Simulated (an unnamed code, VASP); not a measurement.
# TiBr2: VASP beside the unnamed code

One calculation is typed for both programs; each brings its own data sets and cutoff. How far apart do they land? The cell is taken from a series of runs on this material, whose earlier steps may have relaxed, scaled, displaced or heated it; both programs get it as it stands.

Calculated with the unnamed code; plane waves, with VASP 6.6.1 beside it; single point at PBEsol, single point at PBEsol, spin-orbit coupling and single point at PBEsol with D3(BJ).

## (1) Starting point

The cell holds 3 atoms: 2 Br and 1 Ti. Its edges and angles: a = 3.629 Å, b = 3.629 Å, c = 18.246 Å, α = 90.0°, β = 90.0°, γ = 120.0°. It derives from TiBr2. As first built, before any earlier steps moved the atoms (in the runner's words): kind sheets cut from a layered crystal; sheets 1. Vacuum lies along c.

## (2) the unnamed code: single point, PBEsol

The unnamed code runs on its default PAW (the set named soft_2) files.

With cell and atoms fixed, the geometry can't cause a difference; cores, projectors, grids and the points listed under the comparison can.

The input, input.yaml:

```yaml
crystal:
  lattice:
    - [3.6289999998, 0.0, 0.0]
    - [-1.8144999999, 3.1428061902, 0.0]
    - [0.0, 0.0, 18.246]
  atoms:
    - { symbol: Br, position: [0.3333333333, 0.6666666667, 0.586090747] }
    - { symbol: Ti, position: [0.0, 0.0, 0.5], spin: -0.6 }
    - { symbol: Br, position: [0.6666666667, 0.3333333333, 0.413909253] }
magnetization:
  spin_polarized: true
kpoints:
  mp_grid: { grid: [12, 12, 1] }
scf:
  occupations: { method: fermi_dirac, width: 0.02 }
  n_extra_bands: 8
hamiltonian:
  xc: pbesol
  pseudopotentials: { kind: paw }
output:
  forces: true
  write_potential: true
  volumetric_format: []
  efg: { contact_densities: true }
  dos:
    projected: true
    de: 0.05
    e_range: [-30, 12]
    method: { smearing: { sigma: 0.12, scheme: gaussian } }
  eigenstates:
    kpoints:
      - [0.33333333, 0.33333333, 0.0]
      - [0.31666667, 0.31666667, 0.0]
      - [0.3, 0.3, 0.0]
      - [0.28333333, 0.28333333, 0.0]
      - [0.26666667, 0.26666667, 0.0]
      - [0.25, 0.25, 0.0]
      - [0.23333333, 0.23333333, 0.0]
      - [0.21666667, 0.21666667, 0.0]
      - [0.2, 0.2, 0.0]
      - [0.18333333, 0.18333333, 0.0]
      - [0.16666667, 0.16666667, 0.0]
      - [0.15, 0.15, 0.0]
      - [0.13333333, 0.13333333, 0.0]
      - [0.11666667, 0.11666667, 0.0]
      - [0.1, 0.1, 0.0]
      - [0.08333333, 0.08333333, 0.0]
      - [0.06666667, 0.06666667, 0.0]
      - [0.05, 0.05, 0.0]
      - [0.03333333, 0.03333333, 0.0]
      - [0.01666667, 0.01666667, 0.0]
      - [0.0, 0.0, 0.0]
      - [0.02777778, 0.0, 0.0]
      - [0.05555556, 0.0, 0.0]
      - [0.08333333, 0.0, 0.0]
      - [0.11111111, 0.0, 0.0]
      - [0.13888889, 0.0, 0.0]
      - [0.16666667, 0.0, 0.0]
      - [0.19444444, 0.0, 0.0]
      - [0.22222222, 0.0, 0.0]
      - [0.25, 0.0, 0.0]
      - [0.27777778, 0.0, 0.0]
      - [0.30555556, 0.0, 0.0]
      - [0.33333333, 0.0, 0.0]
      - [0.36111111, 0.0, 0.0]
      - [0.38888889, 0.0, 0.0]
      - [0.41666667, 0.0, 0.0]
      - [0.44444444, 0.0, 0.0]
      - [0.47222222, 0.0, 0.0]
      - [0.5, 0.0, 0.0]
      - [0.48333333, 0.03333333, 0.0]
      - [0.46666667, 0.06666667, 0.0]
      - [0.45, 0.1, 0.0]
      - [0.43333333, 0.13333333, 0.0]
      - [0.41666667, 0.16666667, 0.0]
      - [0.4, 0.2, 0.0]
      - [0.38333333, 0.23333333, 0.0]
      - [0.36666667, 0.26666667, 0.0]
      - [0.35, 0.3, 0.0]
    e_range: [-8.0, 6.0]
    unfold:
      supercell_matrix: [[1, 0, 0], [0, 1, 0], [0, 0, 1]]
      layers:
        axis: 3
        edges: [0.194683, 0.435432, 0.467116, 0.532884, 0.564568, 0.805317]
```

The run is started by

```bash
> dft run input.yaml --threads 2 --pin off --max-ram 4096MiB --backend cpu --events-out ev --progress --plain --runs-dir out
```

Numbers of over 12 decimals in the logs are rounded to 6 here.

The log of the run:

```text
scf.n_extra_bands = 8 over 13 filled bands (N_el = 26.0): the run solves 21 bands
Engine: dft, x86_64-unknown-linux-gnu
Pseudopotentials: kind: paw
Pseudopotential: Br, paw, valence charge 7, recommended cutoff 420 eV (normal), Br.paw
Pseudopotential: Ti, paw, valence charge 12, recommended cutoff 420 eV (normal), Ti.paw
Functional definition: PBEsol
  exchange = pbesol_x
  correlation = pbesol_c
Crystal: 3 atoms, lattice volume = 208.100 Å³
Basis set: ecut = 420 eV, 4021 PW (Γ), exchange–correlation on 50×50×250 points (8 copies of the dense FFT grid, shifted against one another)
Bands: 21, of which v1, the nominal top of the filled ones, is band 13 counted from 1 (12 counted from 0)
Symmetry: 12 space group operations
Space group: P-3m1 (ITA 164), of the structure as read, at distance tolerance 5.9e-5 Å
Magnetic group: BNS 164.85 (UNI 1315), of the structure as read, at distance tolerance 5.9e-5 Å
k-points: 19 of 144
Non-local potential: Br, projectors of the file, l = 0: 2, l = 1: 2, l = 2: 2
Non-local potential: Ti, projectors of the file, l = 0: 3, l = 1: 2, l = 2: 3, l = 3: 1
PAW form: soft (Blöchl's): semilocal exchange-correlation on the pseudo side does not see the compensation charge
PAW frozen core: Br, regenerated for the run's functional, and the local potential with it (the file was generated under x = pbe(κ = 0.804, μ = 0.219515), c = pbe(β = 0.066725))
PAW frozen core: Ti, regenerated for the run's functional, and the local potential with it (the file was generated under x = pbe(κ = 0.804, μ = 0.219515), c = pbe(β = 0.066725))
PAW one-centre angular grid: Br, 110 points (default); XC on 64 Gauss nodes
PAW one-centre angular grid: Ti, 590 points (default); XC on 64 Gauss nodes
Initial density: superposition of atomic densities (neutral atoms: chi_scale 0, normalization atom)
Starting moments: Σ|m| = 0.6 μB on 1 of 3 sites
Initial wavefunctions: pseudopotential atomic-orbital guess
Functional: x = pbesol(κ = 0.804, μ = 0.123457), c = pbesol(β = 0.046)
iter 1 solved again at ethr=2.45e-3 eV; its pass at ethr=3.10e-3 eV (dr2=6.36e-1 eV) is discarded
SCF iter   1: F=—  HF=-7949.948215 eV  |F-HF|=—  |Δ(HF+E_count)|=         —  Δρ=8.34e-3 (↑6.08e-3 ↓8.34e-3)  dr2=6.73e-1  dr2_m=1.13e-2  M=-0.529 μB ∫|m|=0.541 μB  β_m=0.30  ethr=2.45e-3  ⟨swp⟩=1.1  Hψ=6572  notcnv=0
Mixer restart at iter 1: flushing history
preconditioner: auto → LDOS  [metal: Δε(μ)=0.041 eV  Ē_g=7.911 eV  σ=0.020 eV  W_gap=0.42  n_scr=10 (ndim 8)  ℏωp=9.6 eV  f_vac=0.622  D(μ)=1.80/eV (n_scr^D=6)]
spin=Collinear: LDOS preconditioning applied to the charge; magnetization (m = ρ↑ − ρ↓) channel mixes plain (no charge-response kernel on spin).
SCF iter   2: F=—  HF=-7949.940059 eV  |F-HF|=—  |Δ(HF+E_count)|=   8.16e-3  Δρ=5.64e-3 (↑3.67e-3 ↓5.64e-3)  dr2=1.56e-1  dr2_m=5.10e-3  M=-0.547 μB ∫|m|=0.560 μB  β_m=0.43  ethr=2.45e-3  ⟨swp⟩=2.6  Hψ=1347  notcnv=0  defer=3
preconditioner: auto → none  [insulator: Δε(μ)=0.065 eV  Ē_g=10.520 eV  σ=0.020 eV  W_gap=0.57  n_scr=10 (ndim 8)  ℏωp=10.9 eV  f_vac=0.625  D(μ)=1.52/eV (n_scr^D=6)  ε∞_Penn≈2.1]
SCF iter   3: F=—  HF=-7949.974362 eV  |F-HF|=—  |Δ(HF+E_count)|=   3.43e-2  Δρ=4.32e-3 (↑1.93e-3 ↓4.32e-3)  dr2=3.72e-2  dr2_m=1.46e-2  M=-0.742 μB ∫|m|=0.755 μB  β_m=0.41  ethr=6.01e-4  ⟨swp⟩=2.5  Hψ=1532  notcnv=0  defer=71
SCF iter   4: F=—  HF=-7950.007463 eV  |F-HF|=—  |Δ(HF+E_count)|=   3.31e-2  Δρ=3.90e-3 (↑3.17e-3 ↓3.90e-3)  dr2=3.67e-3  dr2_m=2.26e-2  M=-0.854 μB ∫|m|=0.868 μB  β_m=0.70  ethr=1.43e-4  ⟨swp⟩=2.7  Hψ=1225  notcnv=0  defer=78
SCF iter   5: F=—  HF=-7950.033228 eV  |F-HF|=—  |Δ(HF+E_count)|=   2.58e-2  Δρ=6.15e-3 (↑4.47e-3 ↓6.15e-3)  dr2=1.25e-2  dr2_m=5.35e-2  M=-1.113 μB ∫|m|=1.128 μB  β_m=0.50  ethr=1.41e-5  ⟨swp⟩=2.7  Hψ=1531  notcnv=0  defer=84
SCF iter   6: F=—  HF=-7950.024405 eV  |F-HF|=—  |Δ(HF+E_count)|=   8.82e-3  Δρ=2.90e-3 (↑2.02e-3 ↓2.90e-3)  dr2=4.46e-3  dr2_m=1.08e-2  M=-1.171 μB ∫|m|=1.192 μB  β_m=0.22  ethr=1.41e-5  ⟨swp⟩=2.4  Hψ=1687  notcnv=0  defer=80
SCF iter   7: F=—  HF=-7950.033013 eV  |F-HF|=—  |Δ(HF+E_count)|=   8.61e-3  Δρ=2.00e-3 (↑1.43e-3 ↓2.00e-3)  dr2=2.03e-3  dr2_m=4.92e-3  M=-1.260 μB ∫|m|=1.295 μB  β_m=0.56  ethr=1.41e-5  ⟨swp⟩=2.5  Hψ=1622  notcnv=0  defer=80
SCF iter   8: F=—  HF=-7950.032819 eV  |F-HF|=—  |Δ(HF+E_count)|=   1.94e-4  Δρ=8.16e-4 (↑5.49e-4 ↓8.16e-4)  dr2=3.73e-4  dr2_m=7.30e-4  M=-1.377 μB ∫|m|=1.414 μB  β_m=0.78  ethr=7.80e-6  ⟨swp⟩=2.8  Hψ=1318  notcnv=0  defer=78
[...]
SCF iter  10: F=—  HF=-7950.033294 eV  |F-HF|=—  |Δ(HF+E_count)|=   8.39e-4  Δρ=1.17e-4 (↑2.76e-5 ↓1.17e-4)  dr2=1.17e-5  dr2_m=7.59e-6  M=-1.421 μB ∫|m|=1.460 μB  β_m=0.79  ethr=8.69e-7  ⟨swp⟩=2.1  Hψ=1483  notcnv=0  defer=78
SCF iter  11: F=—  HF=-7950.033295 eV  |F-HF|=—  |Δ(HF+E_count)|=   1.06e-6  Δρ=3.96e-5 (↑1.97e-5 ↓3.96e-5)  dr2=3.41e-6  dr2_m=1.40e-6  M=-1.425 μB ∫|m|=1.464 μB  β_m=0.85  ethr=4.52e-8  ⟨swp⟩=2.0  Hψ=1336  notcnv=0  defer=78
SCF iter  12: F=—  HF=-7950.033296 eV  |F-HF|=—  |Δ(HF+E_count)|=   2.30e-7  Δρ=2.34e-5 (↑1.86e-5 ↓2.34e-5)  dr2=4.95e-7  dr2_m=7.88e-7  M=-1.425 μB ∫|m|=1.464 μB  β_m=0.71  ethr=1.31e-8  ⟨swp⟩=2.1  Hψ=1165  notcnv=0  defer=78
SCF iter  13: F=—  HF=-7950.033296 eV  |F-HF|=—  |Δ(HF+E_count)|=   4.52e-8  Δρ=4.80e-6 (↑2.71e-6 ↓4.80e-6)  dr2=1.64e-8  dr2_m=2.18e-8  M=-1.424 μB ∫|m|=1.462 μB  β_m=0.79  ethr=1.90e-9  ⟨swp⟩=2.0  Hψ=1267  notcnv=0  defer=78
SCF iter  14: F=—  HF=-7950.033296 eV  |F-HF|=—  |Δ(HF+E_count)|=   2.63e-8  Δρ=7.23e-7 (↑5.20e-7 ↓7.23e-7)  dr2=3.37e-10  dr2_m=6.86e-10  M=-1.423 μB ∫|m|=1.462 μB  β_m=0.84  ethr=6.29e-11  ⟨swp⟩=2.3  Hψ=1315  notcnv=0  defer=78
SCF iter  15: F=-7950.033296 eV  HF=-7950.033296 eV  |F-HF|=2.38e-10  |Δ(HF+E_count)|=   1.91e-9  Δρ=1.98e-7 (↑1.75e-7 ↓1.98e-7)  dr2=3.03e-10  dr2_m=2.65e-11  M=-1.423 μB ∫|m|=1.462 μB  ethr=1.30e-12  ⟨swp⟩=13.9  Hψ=5702  notcnv=0
SCF 1 converged in 15 iterations: F = -7950.033296 eV  dr2 = 3.03e-10
  greatest PAW one-centre occupation: 0.999 electrons in one spin orbital (limit 2), on the Ti atom at site 1 (counted from 0), in its partial waves of l = 0
Initial density: read from a saved state, or passed on in memory by an earlier SCF of this step, an earlier step, the calling program or the single point that the run made first
Starting moments: Σ|m| = 0.6 μB on 1 of 3 sites; this step starts from the density that it was given
Initial wavefunctions: those read from a saved state, or passed on in memory by an earlier step or the calling program
iter 1 solved again at ethr=1.17e-12 eV; its pass at ethr=3.85e-6 eV (dr2=3.03e-10 eV) is discarded
SCF iter   1: F=—  HF=-7950.033296 eV  |F-HF|=—  |Δ(HF+E_count)|=         —  Δρ=1.97e-7 (↑1.75e-7 ↓1.97e-7)  dr2=3.03e-10  dr2_m=2.65e-11  M=-1.423 μB ∫|m|=1.462 μB  ethr=1.17e-12  ⟨swp⟩=1.0  Hψ=4955  notcnv=0
preconditioner: auto → LDOS  [metal: Δε(μ)=0.006 eV  Ē_g=10.382 eV  σ=0.020 eV  W_gap=0.08  n_scr=10 (ndim 8)  ℏωp=10.9 eV  f_vac=0.633  D(μ)=3.12/eV (n_scr^D=8)]
spin=Collinear: LDOS preconditioning applied to the charge; magnetization (m = ρ↑ − ρ↓) channel mixes plain (no charge-response kernel on spin).
SCF iter   2: F=—  HF=-7950.026433 eV  |F-HF|=—  |Δ(HF+E_count)|=   6.86e-3  Δρ=4.59e-3 (↑1.58e-3 ↓4.59e-3)  dr2=3.06e-2  dr2_m=1.69e-2  M=-1.682 μB ∫|m|=1.737 μB  ethr=3.85e-6  ⟨swp⟩=1.1  Hψ=4649  notcnv=0
SCF iter   3: F=—  HF=-7950.033265 eV  |F-HF|=—  |Δ(HF+E_count)|=   6.83e-3  Δρ=3.42e-4 (↑1.67e-4 ↓3.42e-4)  dr2=1.71e-4  dr2_m=1.09e-4  M=-1.443 μB ∫|m|=1.484 μB  ethr=3.85e-6  ⟨swp⟩=1.0  Hψ=2336  notcnv=0
an SCF towards Hund's moment on open shells that bore less, with the run's symmetry operations kept, reached no lower state that the run goes on to. This is no proof of a minimum
WARN: The output density's exchange-correlation potential varies sharply where the density is thin. Do not read a vacuum level from v_tot or v_xc, or from such a field of the output density. On a cell that repeats whose density bears no net charge and no dipole along the vacuum's axis use v_es (v_loc + v_h of the components); under efield.dipole_correction with no amplitude use v_es + v_field, which holds any externa [...]
NSCF: frozen V_eff on 48 k-points
SCF converged after 15 iterations
Magnetization: -1.4234 μB (12.2883 up, 13.7117 down)
Absolute magnetization: 1.4626 μB (∫|ρ↑−ρ↓|, with the PAW one-centre terms)
Spin contamination: 0.0057 ħ² per cell (⟨S²⟩ above its minimum at these occupations)
Per-site moments (μB) at R_I (Å): [(-0.00998941, 1.080193), (-1.060432, 1.080193), (-0.00998941, 1.080193)]
Free energy (F): -7950.033296 eV
Harris-Foulkes:  -7950.033296 eV  (|F-HF|=2.38e-10)
Internal energy: -7950.029247 eV  (E = F + TS)
E sigma→0 (E₀):  -7950.031271 eV
Entropy (-TS):   -0.004049 eV (-1.350 meV/atom)
Fermi energy:    0.565591 eV
--- Per-component energies (eV) ---
  E_band       = -436.210788
  E_kinetic    = 540.411508
  E_local      = -10838.731517  (includes V_loc(G=0)·N_el)
  E_nonlocal   = 153.861747
  E_hartree    = 5116.703158
  E_xc         = -619.813950
  E_vxc        = -329.313416  (∫ρ·V_xc dr)
  E_paw        = -5429.807138  (= ΣΔE_a)
  E_vpaw       = -195.844428  (= ΣTr[D̂ρ^β])
  E_aug_tail   = 0.000116  (compensation charges beyond the density's cutoff)
  E_ewald      = 3127.022905
  E_core_change = 0.323925  (= ΣΔE_core)
  E_smearing   = -0.004049  (= −TS)
  E_closure    = 0.000000  (closes the sum)
  Σ components = -7950.033296   (vs F -7950.033296, Δ=0.00e0)
--- Forces (eV/Å), atoms counted from 1 ---
  atom   1  Br     0.00000000     0.00000000     0.13705642
  atom   2  Ti     0.00000000     0.00000000     0.00000000
  atom   3  Br    -0.00000000     0.00000000    -0.13705642
  max |Σ_I F_I| component: 2.78e-17 eV/Å
--- PAW observables at the nuclei: V_zz in 10²¹ V/m², potentials from the cell's mean, atoms counted from 1 ---
  atom   1  Br V_zz =    +0.265927   η = 0.0000   by run symmetry: allowed
            electrostatic potential = -4899.132493 V   contact ρ = 292712.319526 e/Å³   contact ρ_s (e/Å³): all electrons +0.134343, valence +0.140889
  atom   2  Ti V_zz =    -0.904983   η = 0.0000   by run symmetry: allowed
            electrostatic potential = -2517.306788 V   contact ρ = 56629.750320 e/Å³   contact ρ_s (e/Å³): all electrons +0.820386, valence -1.238523
  atom   3  Br V_zz =    +0.265927   η = 0.0000   by run symmetry: allowed
            electrostatic potential = -4899.132493 V   contact ρ = 292712.319526 e/Å³   contact ρ_s (e/Å³): all electrons +0.134343, valence +0.140889
--- Band table (eV; the first three rows and the last of 38) ---
  k-point 0 ↑: bands = [... 9 lower, -3.9551, -2.8199, -2.8199, 1.0616, 1.0927, 1.0927, 2.3442, 2.3442, ... 4 higher]
  k-point 1 ↑: bands = [... 9 lower, -3.7164, -3.1761, -2.9146, 1.0134, 1.1746, 1.1959, 2.1614, 2.3341, ... 4 higher]
  k-point 2 ↑: bands = [... 9 lower, -3.9677, -3.6521, -3.1462, 0.8305, 1.3907, 1.4409, 1.9889, 2.3359, ... 4 higher]
  k-point 18 ↓: bands = [... 9 lower, -4.9539, -4.5515, -4.5515, 0.5158, 0.5609, 0.5609, 2.0304, 2.0304, ... 4 higher]
```

Wall time 29 s (2 threads of Intel Xeon 6975P-C (Granite Rapids), shared host); peak memory 0.82 GiB.

[end of part 1 of 3]

[Lines on the potential files, build, host, timing and source positions are cut from VASP's logs without a mark.]

[Logs are printed without paths, hosts, clocks, repeated set-up lines and the standing remarks that a program may print on its own settings, such as how far it seeks lower states.]

[Hosts, paths, dates, database ids (printed as entryN), source tags and the programs' standing remarks are cut or masked in the printed files.]
